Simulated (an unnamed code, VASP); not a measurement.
# TiC: VASP beside the unnamed code, part 2 of 2

One calculation is typed for both programs; each brings its own data sets. How far apart do they land? The cell is taken from a series of runs on this material, whose earlier steps may have relaxed, scaled, displaced or heated it; both programs get it as it stands.

VASP 6.6.1 and the unnamed code.

So far: The structure; the unnamed code: zone-centre phonons, PBEsol.

### Step 3. VASP: zone-centre phonons, PBEsol

Level of this step: PBEsol; plane waves and PAW (C, Ti_sv) (VASP).

The same cell, functional, mesh and smearing now go to VASP, with its own data sets.

Lines of VASP's logs that name or quote its potential files are left out.

Contents of INCAR:

```
SYSTEM = TiC
PREC = Accurate
ENCUT = 600
EDIFF = 1E-08
NELM = 120
ISMEAR = 1
SIGMA = 0.2
LREAL = .FALSE.
ALGO = Normal
GGA = PS
NBANDS = 14
LASPH = .TRUE.
LORBIT = 11
LWAVE = .FALSE.
LCHARG = .FALSE.
ISIF = 2
IBRION = 8
GGA_COMPAT = .FALSE.
KPAR = 2
```

Contents of POSCAR:

```
TiC
1.0
    0.0463978062      2.1499122569      2.1499122569
    2.1499122569      0.0463978062      2.1499122569
    2.1499122569      2.1499122569      0.0463978062
C Ti
1 1
Direct
    0.5000000000      0.5000000000      0.5000000000
    0.0000000000      0.0000000000      0.0000000000
```

Contents of KPOINTS:

```
Automatic mesh
0
Gamma
16 16 16
0 0 0
```

PAW data sets: C and Ti_sv (PBE family, release 64).

Run with:

```console
$ mpirun -np 2 vasp_std
```

Numbers of over 12 decimals in the logs are rounded to 6 here.

The program printed:

```text
[banner, memory and clock lines left out]
running    2 mpi-ranks, on    1 nodes
 distrk:  each k-point on    1 cores,    2 groups
 distr:  one band on    1 cores,    1 groups

 POSCAR found type information on POSCAR C Ti
 POSCAR found :  2 types and       2 ions
|                                                                             |
|               ----> ADVICE to this user running VASP <----                  |
|                                                                             |
|     You enforced a specific xc type in the INCAR file but a different       |
|     [... a line on the potential file left out ...]
|     I HOPE YOU KNOW WHAT YOU ARE DOING!                                     |
|                                                                             |

 LDA part: xc-table for (Slater+PW92), standard interpolation
 POSCAR, INCAR and KPOINTS ok, starting setup
 FFT: planning ... GRIDC
 FFT: planning ... GRID_SOFT
 FFT: planning ... GRID
 WAVECAR not read
 entering main loop
       N       E                     dE             d eps       ncg     rms          rms(c)
DAV:   1     0.125885303226E+03    0.12589E+03   -0.89149E+03 11690   0.153E+03
DAV:   2    -0.164033490859E+02   -0.14229E+03   -0.13403E+03 12360   0.371E+02
DAV:   3    -0.247065811575E+02   -0.83032E+01   -0.81040E+01 15462   0.861E+01
DAV:   4    -0.250407207719E+02   -0.33414E+00   -0.33388E+00 14668   0.157E+01
DAV:   5    -0.250493472768E+02   -0.86265E-02   -0.86258E-02 15596   0.215E+00    0.196E+01
DAV:   6    -0.202660148949E+02    0.47833E+01   -0.12169E+01 16842   0.604E+01    0.654E+00
DAV:   7    -0.198042852625E+02    0.46173E+00   -0.18802E+00 14054   0.206E+01    0.554E+00
DAV:   8    -0.197726560030E+02    0.31629E-01   -0.12234E-01 13224   0.464E+00    0.272E+00
DAV:   9    -0.197756100620E+02   -0.29541E-02   -0.76644E-02 14652   0.300E+00    0.868E-01
DAV:  10    -0.197736720869E+02    0.19380E-02   -0.87810E-03 16110   0.133E+00    0.631E-01
DAV:  11    -0.197723177800E+02    0.13543E-02   -0.43693E-03 12498   0.979E-01    0.729E-02
DAV:  12    -0.197722924478E+02    0.25332E-04   -0.30383E-04 13200   0.245E-01    0.117E-02
DAV:  13    -0.197722848613E+02    0.75865E-05   -0.16119E-05 16552   0.547E-02    0.390E-03
DAV:  14    -0.197722843878E+02    0.47358E-06   -0.61475E-07 15306   0.124E-02    0.280E-03
DAV:  15    -0.197722843116E+02    0.76185E-07   -0.96622E-08 15028   0.233E-03    0.454E-04
DAV:  16    -0.197722843191E+02   -0.74688E-08   -0.95859E-09  8974   0.110E-03
   1 F= -.19772284E+02 E0= -.19772385E+02  d E =0.301306E-03
 Linear response reoptimize wavefunctions to high precision
DAV:   1    -0.197722843169E+02    0.21068E-08   -0.51928E-10  8922   0.247E-04
DAV:   2    -0.197722843169E+02    0.19099E-10   -0.58974E-11  7032   0.922E-05
 Linear response DOF=           2
 Linear response progress:
  Degree of freedom:   1/  2
       N       E                     dE             d eps       ncg     rms          rms(c)
RMM:   1    -0.125875043623E+00   -0.12588E+00   -0.47314E-02 67272   0.231E+00
RMM:   2    -0.116711267660E+00    0.91638E-02   -0.57347E-03 61035   0.572E-01    0.140E-01
RMM:   3    -0.117384459619E+00   -0.67319E-03   -0.19202E-03 64194   0.243E-01    0.652E-02
RMM:   4    -0.118395543030E+00   -0.10111E-02   -0.70901E-04 65773   0.147E-01    0.150E-02
RMM:   5    -0.118532629749E+00   -0.13709E-03   -0.15394E-04 73955   0.595E-02    0.268E-03
RMM:   6    -0.118517956995E+00    0.14673E-04   -0.20491E-05 73085   0.244E-02    0.121E-03
RMM:   7    -0.118519662725E+00   -0.17057E-05   -0.43581E-06 75400   0.116E-02    0.541E-04
RMM:   8    -0.118521168708E+00   -0.15060E-05   -0.12751E-06 74524   0.569E-03    0.353E-04
RMM:   9    -0.118520040668E+00    0.11280E-05   -0.24078E-07 75350   0.315E-03    0.911E-05
RMM:  10    -0.118519576069E+00    0.46460E-06   -0.67784E-07 76195   0.165E-03    0.514E-05
RMM:  11    -0.118519645704E+00   -0.69635E-07   -0.45926E-07 76487   0.910E-04    0.225E-05
RMM:  12    -0.118519662210E+00   -0.16506E-07   -0.83125E-08 74428   0.508E-04    0.140E-05
RMM:  13    -0.118519686390E+00   -0.24180E-07   -0.11839E-07 75156   0.299E-04    0.204E-05
RMM:  14    -0.118519690802E+00   -0.44122E-08    0.22885E-08 77519   0.166E-04    0.177E-05
 first order change of Fermi-energy   0.40112E-04
 force on displaced ion       1 direction 1 : -11.584  -0.583  -0.583
 Linear response progress:
  Degree of freedom:   2/  2
       N       E                     dE             d eps       ncg     rms          rms(c)
RMM:   1    -0.688788941036E+00   -0.68879E+00    0.60222E+00 30843   0.137E+02
RMM:   2    -0.660581169641E+00    0.28208E-01   -0.24525E-01 53345   0.506E+00    0.236E-01
RMM:   3    -0.659148292603E+00    0.14329E-02   -0.18945E-02 63498   0.119E+00    0.117E-01
RMM:   4    -0.658374076834E+00    0.77422E-03   -0.77151E-03 69729   0.531E-01    0.219E-02
RMM:   5    -0.658937854103E+00   -0.56378E-03   -0.12454E-03 73640   0.214E-01    0.103E-02
RMM:   6    -0.659276237598E+00   -0.33838E-03   -0.33857E-04 74278   0.938E-02    0.733E-03
RMM:   7    -0.659810513979E+00   -0.53428E-03   -0.83370E-05 65908   0.506E-02    0.681E-03
RMM:   8    -0.659631913683E+00    0.17860E-03   -0.40474E-05 70260   0.269E-02    0.594E-04
RMM:   9    -0.659639995097E+00   -0.80814E-05   -0.23680E-05 76240   0.147E-02    0.609E-04
RMM:  10    -0.659658855274E+00   -0.18860E-04   -0.17343E-05 74448   0.885E-03    0.257E-04
RMM:  11    -0.659672099656E+00   -0.13244E-04   -0.12802E-05 73534   0.597E-03    0.272E-05
RMM:  12    -0.659671122641E+00    0.97701E-06   -0.91183E-06 78002   0.415E-03    0.100E-04
RMM:  13    -0.659674186082E+00   -0.30634E-05   -0.82952E-06 72090   0.314E-03    0.544E-05
RMM:  14    -0.659676820215E+00   -0.26341E-05   -0.71733E-06 73341   0.246E-03    0.130E-05
[...]
RMM:  18    -0.659677703194E+00   -0.87922E-07   -0.30413E-06 76857   0.121E-03    0.310E-05
RMM:  19    -0.659677967514E+00   -0.26432E-06   -0.25202E-06 70665   0.105E-03    0.358E-05
RMM:  20    -0.659678033142E+00   -0.65628E-07   -0.21771E-06 77677   0.913E-04    0.418E-05
RMM:  21    -0.659678147484E+00   -0.11434E-06   -0.18756E-06 69892   0.803E-04    0.464E-05
RMM:  22    -0.659678113774E+00    0.33710E-07   -0.15611E-06 66660   0.708E-04    0.523E-05
RMM:  23    -0.659678086901E+00    0.26873E-07   -0.14596E-06 67805   0.627E-04    0.551E-05
RMM:  24    -0.659678114997E+00   -0.28096E-07   -0.10683E-06 65228   0.556E-04    0.569E-05
RMM:  25    -0.659678127490E+00   -0.12493E-07   -0.10043E-06 66543   0.494E-04    0.587E-05
 first order change of Fermi-energy   0.69827E-04
 force on displaced ion       2 direction 1 : -11.605  -0.582  -0.582
 Linear response finished
```

Hardware: 2 MPI ranks of AMD EPYC 7R43 (Zen 3), shared host.

OUTCAR, selected parts (step 3):

```text
ion  position               nearest neighbor table
   1  0.500  0.500  0.500-   2 2.13   2 2.13   2 2.13   2 2.13   2 2.13   2 2.13
   2  0.000  0.000  0.000-   1 2.13   1 2.13   1 2.13   1 2.13   1 2.13   1 2.13

  LATTYP: Found a trigonal (rhomboedric) cell.
 ALAT       =     3.0407890721
 COS(alpha) =     0.5214598206

 Subroutine GETGRP returns: Found 12 space group operations
 (whereof 12 operations were pure point group operations)

The static configuration has the point symmetry D_3d.

 Found    417 irreducible k-points:

   k-points           NKPTS =    417   k-points in BZ     NKDIM =    417   number of bands    NBANDS=     14

   dimension x,y,z NGX =    24 NGY =   24 NGZ =   24
   dimension x,y,z NGXF=    48 NGYF=   48 NGZF=   48

   ENCUT  =  600.0 eV  44.10 Ry    6.64 a.u.   6.07  6.07  6.07*2*pi/ulx,y,z

   NELECT =      16.0000    total number of electrons

 k-points in reciprocal lattice and weights: Automatic mesh
   0.00000000  0.00000000  0.00000000       0.000
   0.06250000  0.00000000  0.00000000       0.001
   0.12500000  0.00000000  0.00000000       0.001
   0.18750000  0.00000000  0.00000000       0.001
   0.25000000  0.00000000  0.00000000       0.001
   0.31250000  0.00000000  0.00000000       0.001
   0.37500000  0.00000000  0.00000000       0.001
   0.43750000  0.00000000 -0.00000000       0.001
   0.50000000  0.00000000  0.00000000       0.001
[...]
-0.43750000  0.50000000  0.43750000       0.001
   0.50000000  0.50000000  0.50000000       0.000

 average (electrostatic) potential at core
       1 -43.9313       2 -70.1092

  Total        0.9790721      0.9790721      0.9790721     -0.4752141     -0.4752141     -0.4752141
  in kB       81.5684670     81.5684670     81.5684670    -39.5910459    -39.5910459    -39.5910459
  external PRESSURE =      81.5684670 kB  Pullay stress =       0.0000000 kB

  energy-cutoff  :      600.00
  volume of cell :       19.23
      direct lattice vectors                 reciprocal lattice vectors
     0.046397806  2.149912257  2.149912257    -0.240234963  0.235159917  0.235159917
     2.149912257  0.046397806  2.149912257     0.235159917 -0.240234963  0.235159917
     2.149912257  2.149912257  0.046397806     0.235159917  0.235159917 -0.240234963

 POSITION                                       TOTAL-FORCE (eV/Angst)
 -----------------------------------------------------------------------------------
      2.17311      2.17311      2.17311        -0.000000      0.000000     -0.000000
      0.00000      0.00000      0.00000         0.000000     -0.000000      0.000000
 -----------------------------------------------------------------------------------
    total drift:                                0.000000     -0.000000     -0.000000

 Eigenvectors and eigenvalues of the dynamical matrix
 ----------------------------------------------------

   1 f  =   18.017246 THz   113.205696 2PiTHz  600.990640 cm-1    74.513309 meV
             X         Y         Z           dx          dy          dz
      2.173111  2.173111  2.173111    -0.516143   -0.516143   -0.516143
      0.000000  0.000000  0.000000     0.258709    0.258709    0.258709

   2 f  =   16.736540 THz   105.158780 2PiTHz  558.270871 cm-1    69.216735 meV
             X         Y         Z           dx          dy          dz
      2.173111  2.173111  2.173111    -0.400031   -0.328705    0.728735
      0.000000  0.000000  0.000000     0.200561    0.164801   -0.365362

   3 f  =   16.736540 THz   105.158780 2PiTHz  558.270871 cm-1    69.216735 meV
             X         Y         Z           dx          dy          dz
      2.173111  2.173111  2.173111    -0.610513    0.651693   -0.041180
      0.000000  0.000000  0.000000     0.306090   -0.326736    0.020646

   4 f/i=    0.005457 THz     0.034290 2PiTHz    0.182038 cm-1     0.022570 meV
             X         Y         Z           dx          dy          dz
      2.173111  2.173111  2.173111     0.258709    0.258709    0.258709
      0.000000  0.000000  0.000000     0.516143    0.516143    0.516143

   5 f/i=    0.006813 THz     0.042806 2PiTHz    0.227251 cm-1     0.028176 meV
             X         Y         Z           dx          dy          dz
      2.173111  2.173111  2.173111     0.272586   -0.347739    0.075153
      0.000000  0.000000  0.000000     0.543688   -0.693585    0.149897

   6 f/i=    0.006813 THz     0.042806 2PiTHz    0.227251 cm-1     0.028176 meV
             X         Y         Z           dx          dy          dz
      2.173111  2.173111  2.173111     0.244157    0.113988   -0.358145
      0.000000  0.000000  0.000000     0.486985    0.227355   -0.714340

 ELASTIC MODULI CONTR FROM IONIC RELAXATION (kBar)
 Direction    XX          YY          ZZ          XY          YZ          ZX
 --------------------------------------------------------------------------------
 XX           0.0000      0.0000      0.0000      0.0000      0.0000      0.0000
 YY           0.0000      0.0000      0.0000      0.0000      0.0000      0.0000
 ZZ           0.0000      0.0000      0.0000      0.0000      0.0000      0.0000
 XY           0.0000      0.0000      0.0000      0.0000      0.0000      0.0000
 YZ           0.0000      0.0000      0.0000      0.0000      0.0000      0.0000
 ZX           0.0000      0.0000      0.0000      0.0000      0.0000      0.0000
 --------------------------------------------------------------------------------
```

Energies printed during the response cycles are not total energies of the cell. The PAW data sets were made with PBE, which is usual practice but a small mismatch for other functionals.

### Step 4. Comparison

Known differences besides the potentials themselves: the cutoff is 420 eV in the unnamed code and 600 eV in VASP; the unnamed code makes its cores anew for this functional, VASP keeps those of its PBE data sets. Total energies have different zeros and are not compared.

Compared:

| quantity | unnamed code | VASP | difference |
| --- | --- | --- | --- |
| optical mode 1 to 2 (cm⁻¹) | 557.2 | 558.3 | -0.19 % |
| optical mode 3 (cm⁻¹) | 600.0 | 601.0 | -0.16 % |

Modes are paired by rising frequency, not by their patterns, so a pair may set unlike modes beside each other; they are those without the splitting of longitudinal modes.

### Step 5. What came out

```
r.m.s. difference of the optical zone-centre modes, each program's sorted by frequency (zone-centre phonons, PBEsol) : 1.0 cm⁻¹
```

In words: The r.m.s. difference of the optical zone-centre modes, each program's sorted by frequency is 1.0 cm⁻¹ (zone-centre phonons, PBEsol). How closely two codes agree says nothing of how well the functional describes the real material.

[Lines on the potential files, build, host, timing and source positions are cut from VASP's logs without a mark.]

[Logs are printed without paths, hosts, clocks, repeated set-up lines and the standing remarks that a program may print on its own settings, such as how far it seeks lower states.]

[Hosts, paths, dates, database ids (printed as entryN), source tags and the programs' standing remarks are cut or masked in the printed files.]

[VASP runs that did not converge can be left out without a line of their own.]
